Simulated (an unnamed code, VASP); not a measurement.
# SnS2 (Berndtite-2T) in two plane-wave programs

Aim: how closely do two programs agree when they are given the same cell, functional and k mesh? The cell comes out of the VASP series on this material, whose earlier steps may have relaxed, scaled or displaced it; both programs get it as it stands.

Method: plane waves, with VASP 6.6.1 beside it; single point at PBE with D3(BJ) and band structure at PBE with D3(BJ), in the unnamed code.

## 1. Starting point

It takes space group P-3m1 (No. 164, trigonal). The conventional cell has a = 3.666 Å, b = 3.666 Å, c = 5.807 Å, α = 90.00°, β = 90.00°, γ = 120.00°. Sn has 6 S at 2.58 Å nearest. Nearest to S lie 3 Sn at 2.58 Å. Farther neighbours and most contacts between anions are not listed.

Coordinates:

```cif
data_structure
_symmetry_space_group_name_H-M 'P 1'
_symmetry_Int_Tables_number 1
_cell_length_a 3.6657
_cell_length_b 3.6657
_cell_length_c 5.8071
_cell_angle_alpha 90.000
_cell_angle_beta 90.000
_cell_angle_gamma 120.000
_cell_volume 67.58
loop_
_atom_site_label
_atom_site_type_symbol
_atom_site_fract_x
_atom_site_fract_y
_atom_site_fract_z
_atom_site_occupancy
Sn1 Sn 0.00000 0.00000 0.00000 1
S2 S 0.33333 0.66667 0.25472 1
S3 S 0.66667 0.33333 0.74528 1
```

## 2. VASP: single point, PBE with D3(BJ)

With cell and atoms fixed, the geometry can't cause a difference; cores, projectors, grids and the points listed under the comparison can.

Lines of VASP's logs that name or quote its potential files are left out.

File INCAR:

```
SYSTEM = SnS2
PREC = Accurate
ENCUT = 400
EDIFF = 1E-06
NELM = 100
ISMEAR = 0
SIGMA = 0.05
LREAL = .FALSE.
ALGO = Normal
GGA = PE
IVDW = 12
NBANDS = 19
LORBIT = 11
LWAVE = .FALSE.
LCHARG = .TRUE.
ISIF = 2
LELF = .TRUE.
LVHAR = .TRUE.
```

File POSCAR:

```
SnS2
1.0
    3.6656858516      0.0000000000      0.0000000000
   -1.8328429258      3.1745770698      0.0000000000
    0.0000000000      0.0000000000      5.8070659401
Sn S
1 2
Direct
    0.0000000000      0.0000000000      0.0000000000
    0.3333333333      0.6666666667      0.2547193894
    0.6666666667      0.3333333333      0.7452806106
```

File KPOINTS:

```
Automatic mesh
0
Gamma
8 8 5
0 0 0
```

Potentials, in the order of the species: Sn_d and S (PBE family, release 64).

On the command line:

```console
> mpirun -np 2 vasp_std
```

Numbers of over 12 decimals in the logs are rounded to 6 here.

The log of the run:

```text
[banner, memory and clock lines left out]
running    2 mpi-ranks, on    1 nodes
 distrk:  each k-point on    2 cores,    1 groups
 distr:  one band on    1 cores,    2 groups

 POSCAR found type information on POSCAR SnS
 POSCAR found :  2 types and       3 ions
 LDA part: xc-table for (Slater+PW92), standard interpolation
|                                                                             |
|           W    W    AA    RRRRR   N    N  II  N    N   GGGG   !!!           |
|           W    W   A  A   R    R  NN   N  II  NN   N  G    G  !!!           |
|           W    W  A    A  R    R  N N  N  II  N N  N  G       !!!           |
|           W WW W  AAAAAA  RRRRR   N  N N  II  N  N N  G  GGG   !            |
|           WW  WW  A    A  R   R   N   NN  II  N   NN  G    G                |
|           W    W  A    A  R    R  N    N  II  N    N   GGGG   !!!           |
|                                                                             |
|     The number of bands has been changed from the values supplied in        |
|     The orbitals not found in the WAVECAR file will be initialized with     |
|     random numbers, which is usually adequate. For correlated               |
|     calculations, however, you should redo the groundstate calculation.     |
|     I found NBANDS = 19. Now, NBANDS = 20.                                  |
|                                                                             |

 POSCAR, INCAR and KPOINTS ok, starting setup
 FFT: planning ... GRIDC
 FFT: planning ... GRID_SOFT
 FFT: planning ... GRID
 WAVECAR not read
 entering main loop
       N       E                     dE             d eps       ncg     rms          rms(c)
DAV:   1     0.191352532217E+03    0.19135E+03   -0.10800E+04  1652   0.130E+03
DAV:   2     0.716896517834E+01   -0.18418E+03   -0.17676E+03  1780   0.358E+02
DAV:   3    -0.129526896283E+02   -0.20122E+02   -0.19780E+02  1940   0.107E+02
DAV:   4    -0.136295425845E+02   -0.67685E+00   -0.67584E+00  1956   0.213E+01
DAV:   5    -0.136513773101E+02   -0.21835E-01   -0.21833E-01  2316   0.372E+00    0.865E+00
DAV:   6    -0.131722468578E+02    0.47913E+00   -0.98096E-01  2424   0.105E+01    0.621E+00
DAV:   7    -0.131480101148E+02    0.24237E-01   -0.28102E-01  1952   0.324E+00    0.206E+00
DAV:   8    -0.131474132508E+02    0.59686E-03   -0.25789E-02  2192   0.154E+00    0.618E-01
DAV:   9    -0.131477969753E+02   -0.38372E-03   -0.27019E-03  1896   0.388E-01    0.159E-01
DAV:  10    -0.131477989904E+02   -0.20151E-05   -0.35298E-04  2064   0.123E-01    0.649E-02
DAV:  11    -0.131478520254E+02   -0.53035E-04   -0.75010E-05  1828   0.521E-02    0.209E-02
DAV:  12    -0.131478521967E+02   -0.17138E-06   -0.32826E-06  2084   0.123E-02
   1 F= -.14134257E+02 E0= -.14134257E+02  d E =-.290996E-14
```

Parts of OUTCAR (step 2):

```text
ion  position               nearest neighbor table
   1  0.000  0.000  0.000-   2 2.58   3 2.58   3 2.58   2 2.58   3 2.58   2 2.58
   2  0.333  0.667  0.255-   1 2.58   1 2.58   1 2.58
   3  0.667  0.333  0.745-   1 2.58   1 2.58   1 2.58

  LATTYP: Found a hexagonal cell.
 ALAT       =     3.6656858516
 C/A-ratio  =     1.5841690137

 Subroutine GETGRP returns: Found 12 space group operations
 (whereof 12 operations were pure point group operations)

The static configuration has the point symmetry D_3d.

 Found     40 irreducible k-points:

   k-points           NKPTS =     40   k-points in BZ     NKDIM =     40   number of bands    NBANDS=     20

   dimension x,y,z NGX =    24 NGY =   24 NGZ =   40
   dimension x,y,z NGXF=    48 NGYF=   48 NGZF=   80

   ENCUT  =  400.0 eV  29.40 Ry    5.42 a.u.   5.98  5.98  9.47*2*pi/ulx,y,z

   NELECT =      26.0000    total number of electrons

 k-points in reciprocal lattice and weights: Automatic mesh
   0.00000000  0.00000000  0.00000000       0.003
   0.12500000  0.00000000  0.00000000       0.019
   0.25000000  0.00000000  0.00000000       0.019
   0.37500000  0.00000000  0.00000000       0.019
   0.50000000  0.00000000  0.00000000       0.009
   0.12500000  0.12500000  0.00000000       0.019
   0.25000000  0.12500000  0.00000000       0.038
   0.37500000  0.12500000  0.00000000       0.038
   0.25000000  0.25000000  0.00000000       0.019
[...]
0.25000000  0.25000000  0.40000000       0.038
   0.37500000  0.25000000  0.40000000       0.038

 average (electrostatic) potential at core
       1-101.7518       2 -85.7104       3 -85.7104

 E-fermi :   5.1006

 k-point     1 :       0.0000    0.0000    0.0000
  band No.  band energies     occupation
    ...
      9       4.1318      2.00000
     10       4.1318      2.00000
     11       4.3691      2.00000
     12       4.3691      2.00000
     13       4.8522      2.00000
     14       6.5944      0.00000
     15       8.3883      0.00000
     16      10.1824      0.00000
     17      10.1824      0.00000
     18      13.8169      0.00000
    ...

 k-point     2 :       0.1250    0.0000    0.0000
  band No.  band energies     occupation
    ...
      9       2.8352      2.00000
     10       3.5961      2.00000
     11       3.7623      2.00000
     12       4.6022      2.00000
     13       4.8418      2.00000
     14       7.3891      0.00000
     15       9.0752      0.00000
     16       9.9278      0.00000
     17      10.4668      0.00000
     18      13.1240      0.00000
    ...

 k-point     3 :       0.2500    0.0000    0.0000
  band No.  band energies     occupation
    ...
      9       1.3383      2.00000
     10       2.6004      2.00000
     11       2.9133      2.00000
     12       4.6218      2.00000
     13       4.6250      2.00000
     14       7.3261      0.00000
     15       9.4105      0.00000
     16      10.8441      0.00000
     17      11.0009      0.00000
     18      11.9161      0.00000
    ...

 Edisp (eV)   -0.98640

  Total       0.02727     0.02727    -0.01921     0.00000     0.00000    -0.00000
  in kB       0.64662     0.64662    -0.45539     0.00000     0.00000    -0.00000
  external pressure =        0.28 kB  Pullay stress =        0.00 kB

  energy-cutoff  :      400.00
  volume of cell :       67.58
      direct lattice vectors                 reciprocal lattice vectors
     3.665685852  0.000000000  0.000000000     0.272800245  0.157501295  0.000000000
    -1.832842926  3.174577070  0.000000000     0.000000000  0.315002590  0.000000000
     0.000000000  0.000000000  5.807065940     0.000000000  0.000000000  0.172204003

 POSITION                                       TOTAL-FORCE (eV/Angst)
 -----------------------------------------------------------------------------------
      0.00000      0.00000      0.00000        -0.000000      0.000000      0.000000
     -0.00000      2.11638      1.47917         0.000000     -0.000000     -0.003860
      1.83284      1.05819      4.32789        -0.000000      0.000000      0.003860
 -----------------------------------------------------------------------------------
    total drift:                               -0.000000      0.000000      0.000000

  FREE ENERGIE OF THE ION-ELECTRON SYSTEM (eV)
  ---------------------------------------------------
  free  energy   TOTEN  =       -14.1342566584 eV

  energy  without entropy=      -14.1342566584  energy(sigma->0) =      -14.13425666

 total charge
# of ion       s       p       d       tot
------------------------------------------
    1        1.023   1.031  10.139  12.193
    2        1.367   2.332   0.000   3.699
    3        1.367   2.332   0.000   3.699
--------------------------------------------------
tot          3.757   5.695  10.139  19.591

[... 3 further parts left out ...]
```

The gap is read on the k-mesh alone, so it is an upper bound where the band edges lie off the mesh.

## 3. The unnamed code: single point, PBE with D3(BJ)

The unnamed code runs on its default PAW (the set named soft_2) files.

The same cell, functional, mesh and smearing now go to the unnamed code, which takes its cutoff from its data sets.

File input.yaml:

```yaml
crystal:
  lattice:
    - [3.6656858516, 0.0, 0.0]
    - [-1.8328429258, 3.1745770698, 0.0]
    - [0.0, 0.0, 5.8070659401]
  atoms:
    - { symbol: Sn, position: [0.0, 0.0, 0.0] }
    - { symbol: S, position: [0.3333333333, 0.6666666667, 0.2547193894] }
    - { symbol: S, position: [0.6666666667, 0.3333333333, 0.7452806106] }
hamiltonian:
  xc: pbe
  pseudopotentials: { kind: paw }
  dispersion: d3bj
kpoints:
  mp_grid: { grid: [8, 8, 5] }
scf:
  occupations: { method: gaussian, width: 0.05 }
  n_extra_bands: 4
output:
  forces: true
  stress: true
  eigenvalues: true
```

On the command line:

```console
> dft run input.yaml --threads 2 --pin off --max-ram 4608MiB --backend cpu --events-out ev --progress --plain --runs-dir out
```

The log of the run:

```text
scf.n_extra_bands = 4 over 13 filled bands (N_el = 26.0): the run solves 17 bands
Engine: dft, aarch64-unknown-linux-gnu
Pseudopotentials: kind: paw
Pseudopotential: Sn, paw, valence charge 14, recommended cutoff 420 eV (normal), Sn.paw
Pseudopotential: S, paw, valence charge 6, recommended cutoff 420 eV (normal), S.paw
Functional definition: PBE
  parameter kappa = 0.804
  parameter beta = 0.066725
  exchange = pbe_x(kappa = kappa, mu = beta*pi^2/3)
  correlation = pbe_c(beta = beta)
Crystal: 3 atoms, lattice volume = 67.577 Å³
Basis set: ecut = 420 eV, 1315 PW (Γ), exchange–correlation on 50×50×80 points (8 copies of the dense FFT grid, shifted against one another)
Bands: 17, of which v1, the nominal top of the filled ones, is band 13 counted from 1 (12 counted from 0)
Symmetry: 12 space group operations
Space group: P-3m1 (ITA 164), of the structure as read, at distance tolerance 4.1e-5 Å
k-points: 40 of 320
Non-local potential: Sn, projectors of the file, l = 0: 2, l = 1: 2, l = 2: 2, l = 3: 2
Non-local potential: S, projectors of the file, l = 0: 2, l = 1: 2, l = 2: 2
PAW form: soft (Blöchl's): semilocal exchange-correlation on the pseudo side does not see the compensation charge
PAW one-centre angular grid: Sn, 590 points (default); XC on 64 Gauss nodes
PAW one-centre angular grid: S, 110 points (default); XC on 64 Gauss nodes
Initial density: superposition of atomic densities (neutral atoms: chi_scale 0, normalization atom), corrected by the library's trained network
Initial wavefunctions: pseudopotential atomic-orbital guess
Functional: x = pbe(κ = 0.804, μ = 0.219515), c = pbe(β = 0.066725)
SCF iter   1: F=—  HF=-7830.399659 eV  |F-HF|=—  |Δ(HF+E_count)|=         —  Δρ=1.12e-3  dr2=5.96e-4  ethr=1.77e-3  ⟨swp⟩=6.4  Hψ=4014  notcnv=0
preconditioner: auto → Resta (q_TF=auto, 2.327 Å⁻¹)  ε∞=3.1  [insulator: Δε(μ)=1.329 eV  Ē_g=16.035 eV  σ=0.050 eV  W_gap=1.00  n_scr=22 (ndim 8)  ℏωp=23.0 eV  f_vac=0.018  D(μ)=0.00/eV (n_scr^D=0)  ε∞_Penn≈3.1]
SCF iter   2: F=—  HF=-7830.399065 eV  |F-HF|=—  |Δ(HF+E_count)|=   5.94e-4  Δρ=6.01e-4  dr2=2.33e-4  ethr=2.29e-6  ⟨swp⟩=2.0  Hψ=1527  notcnv=0
SCF iter   3: F=—  HF=-7830.399248 eV  |F-HF|=—  |Δ(HF+E_count)|=   1.83e-4  Δρ=3.70e-4  dr2=6.63e-5  ethr=8.96e-7  ⟨swp⟩=2.0  Hψ=1200  notcnv=0
SCF iter   4: F=—  HF=-7830.399257 eV  |F-HF|=—  |Δ(HF+E_count)|=   8.44e-6  Δρ=1.50e-4  dr2=1.16e-5  ethr=2.55e-7  ⟨swp⟩=2.0  Hψ=892  notcnv=0
SCF iter   5: F=—  HF=-7830.399254 eV  |F-HF|=—  |Δ(HF+E_count)|=   3.04e-6  Δρ=4.07e-5  dr2=2.00e-6  ethr=4.47e-8  ⟨swp⟩=2.0  Hψ=1200  notcnv=0
SCF iter   6: F=—  HF=-7830.399253 eV  |F-HF|=—  |Δ(HF+E_count)|=   4.71e-7  Δρ=2.06e-5  dr2=3.05e-7  ethr=7.71e-9  ⟨swp⟩=2.1  Hψ=836  notcnv=0
SCF iter   7: F=-7830.399253 eV  HF=-7830.399253 eV  |F-HF|=1.51e-8  |Δ(HF+E_count)|=   9.49e-8  Δρ=5.08e-6  dr2=1.78e-8  ethr=3.85e-10  ⟨swp⟩=5.2  Hψ=2554  notcnv=0
SCF 1 converged in 7 iterations: F = -7830.399253 eV  dr2 = 1.78e-8
  greatest PAW one-centre occupation: 0.993 electrons in one spin orbital (limit 2), on the Sn atom at site 0 (counted from 0), in its partial waves of l = 2
SCF converged after 7 iterations
Free energy (F): -7830.399253 eV
Harris-Foulkes:  -7830.399253 eV  (|F-HF|=1.51e-8)
Internal energy: -7830.399253 eV  (E = F + TS)
E sigma→0 (E₀):  -7830.399253 eV
Fermi energy:    7.360148 eV
--- Per-component energies (eV) ---
  E_band       = -116.490289
  E_kinetic    = 400.662780
  E_local      = -1540.820582  (includes V_loc(G=0)·N_el)
  E_nonlocal   = 27.032551
  E_hartree    = 820.197318
  E_xc         = -574.809424
  E_vxc        = -268.890725  (∫ρ·V_xc dr)
  E_paw        = -5343.193667  (= ΣΔE_a)
  E_vpaw       = -374.870362  (= ΣTr[D̂ρ^β])
  E_aug_tail   = 0.000003  (compensation charges beyond the density's cutoff)
  E_ewald      = -1618.481595
  E_disp       = -0.986638  (pairwise vdW)
  E_smearing   = -0.000000  (= −TS)
  E_closure    = -0.000000  (closes the sum)
  Σ components = -7830.399253   (vs F -7830.399253, Δ=0.00e0)
--- Forces (eV/Å), atoms counted from 1 ---
  atom   1  Sn     0.00000000     0.00000000     0.00000000
  atom   2  S      0.00000000     0.00000000     0.00207285
  atom   3  S     -0.00000000    -0.00000000    -0.00207285
  max |Σ_I F_I| component: 2.62e-31 eV/Å
--- Stress (GPa, compression-positive) ---
        0.172839       0.000000       0.000000
       -0.000000       0.172839       0.000000
        0.000000       0.000000       0.035557
  P = ⅓ Tr σ = 0.1271 GPa (1.271 kbar)
--- Band table (eV; the first three rows and the last of 40) ---
  k-point 0: bands = [... 9 lower, 5.9664, 6.2046, 6.2046, 6.6979, 8.4196, 10.2161, 12.0062, 12.0062]
  k-point 1: bands = [... 9 lower, 5.9175, 5.9207, 6.2741, 6.2741, 8.9832, 10.2480, 11.8967, 11.8967]
  k-point 2: bands = [... 9 lower, 5.8654, 5.8654, 6.3603, 6.3603, 9.5728, 10.2888, 11.7313, 11.7313]
  k-point 39: bands = [... 9 lower, 2.7336, 3.4446, 6.0485, 6.3027, 9.3593, 11.9565, 12.1960, 13.4915]
```

Run time: 2.6 s. Hardware: 2 threads of Arm Neoverse N1, shared host; peak memory 0.33 GiB; 4.8 s of CPU time.

In the SCF lines HF is the Harris–Foulkes energy and dr2 the Hartree energy of the density residual, in eV; the loop may stop once dr2 is under the threshold and the program's other checks hold. Hψ counts applications of the Hamiltonian.

The run ends at a pressure of 0.13 GPa, with forces up to 0.0021 eV/Å.

## 4. Differences

Known differences besides the PAW data sets themselves: the cutoff is 420 eV in the unnamed code and 400 eV in VASP; VASP leaves aspherical gradient terms in its spheres out (LASPH is not set), the unnamed code keeps them. Total energies have different zeros and are not compared.

Both answers:

```tsv
quantity	unnamed code	VASP	difference
pressure (GPa)	0.13	0.03	+0.10
gap on the k mesh (eV)	1.328	1.334	-0.007
```

At this near-relaxed geometry the largest component of a force difference is 6 meV/Å. The unnamed code's pressure holds a Pulay correction of 0.04 GPa; VASP's holds none.

## 5. The unnamed code: band structure, PBE with D3(BJ)

Levels along a path test the potential and the projectors away from the mesh points.

The cell comes out of the VASP series on this material, whose earlier steps may have relaxed, scaled or displaced it; both programs get it as it stands.

input.yaml, the sections that differ from step 3:

```yaml
kpoints:
  mp_grid: { grid: [8, 8, 5] }
  band_path:
    path:
      - [0.0, 0.0, 0.0]
      - [0.13333, 0.0, 0.0]
      - [0.3, 0.0, 0.0]
      - [0.46667, 0.0, 0.0]
      - [0.46667, 0.06667, 0.0]
      - [0.41111, 0.17778, 0.0]
      - [0.35556, 0.28889, 0.0]
      - [0.28889, 0.28889, 0.0]
      - [0.17778, 0.17778, 0.0]
      - [0.06667, 0.06667, 0.0]
      - [0.04444, 0.04444, 0.0]
      - [0.0, 0.0, 0.03333]
      - [0.0, 0.0, 0.2]
      - [0.0, 0.0, 0.36667]
      - [0.0, 0.0, 0.5]
      - [0.16667, 0.0, 0.5]
      - [0.3, 0.0, 0.5]
      - [0.46667, 0.0, 0.5]
      - [0.46667, 0.06667, 0.5]
      - [0.41111, 0.17778, 0.5]
      - [0.35556, 0.28889, 0.5]
      - [0.28889, 0.28889, 0.5]
      - [0.17778, 0.17778, 0.5]
      - [0.06667, 0.06667, 0.5]
      - [0.5, 0.0, 0.46667]
      - [0.5, 0.0, 0.33333]
      - [0.5, 0.0, 0.3]
      - [0.5, 0.0, 0.13333]
      - [0.33333, 0.33333, 0.0]
      - [0.33333, 0.33333, 0.16667]
      - [0.33333, 0.33333, 0.33333]
      - [0.33333, 0.33333, 0.5]
    npoints: 1
scf:
  occupations: { method: gaussian, width: 0.05 }
  n_extra_bands: 7
# crystal, hamiltonian, output: as in step 3
```

The log of the run:

```text
[...]
Crystal: 3 atoms, lattice volume = 67.577 Å³
Basis set: ecut = 420 eV, 1315 PW (Γ), exchange–correlation on 50×50×80 points (8 copies of the dense FFT grid, shifted against one another)
Bands: 20, of which v1, the nominal top of the filled ones, is band 13 counted from 1 (12 counted from 0)
Symmetry: 12 space group operations
[...]
k-points: 40 of 320
[...]
k-point 0: bands = [... 9 lower, 5.9664, 6.2046, 6.2046, 6.6979, 8.4196, 10.2161, 12.0062, 12.0062, ... 3 higher]
  k-point 1: bands = [... 9 lower, 5.9174, 5.9207, 6.2741, 6.2741, 8.9832, 10.2481, 11.8967, 11.8967, ... 3 higher]
  k-point 2: bands = [... 9 lower, 5.8654, 5.8654, 6.3602, 6.3602, 9.5728, 10.2889, 11.7313, 11.7313, ... 3 higher]
  k-point 39: bands = [... 9 lower, 2.7336, 3.4446, 6.0485, 6.3027, 9.3592, 11.9565, 12.1960, 13.4915, ... 3 higher]
[key lines of the parts left out:]
SCF converged after 6 iterations
Free energy (F): -7830.399253 eV
Fermi energy:    7.360121 eV
P = ⅓ Tr σ = 0.1271 GPa (1.271 kbar)
```

Run time: 3.9 s. Hardware: 2 threads; peak memory 0.33 GiB.

(Part 1 of 2 ends here.)

[Lines on the potential files, build, host, timing and source positions are cut from VASP's logs without a mark.]

[Logs are printed without paths, hosts, clocks, repeated set-up lines and the standing remarks that a program may print on its own settings, such as how far it seeks lower states.]

[Hosts, paths, dates, database ids (printed as entryN), source tags and the programs' standing remarks are cut or masked in the printed files.]
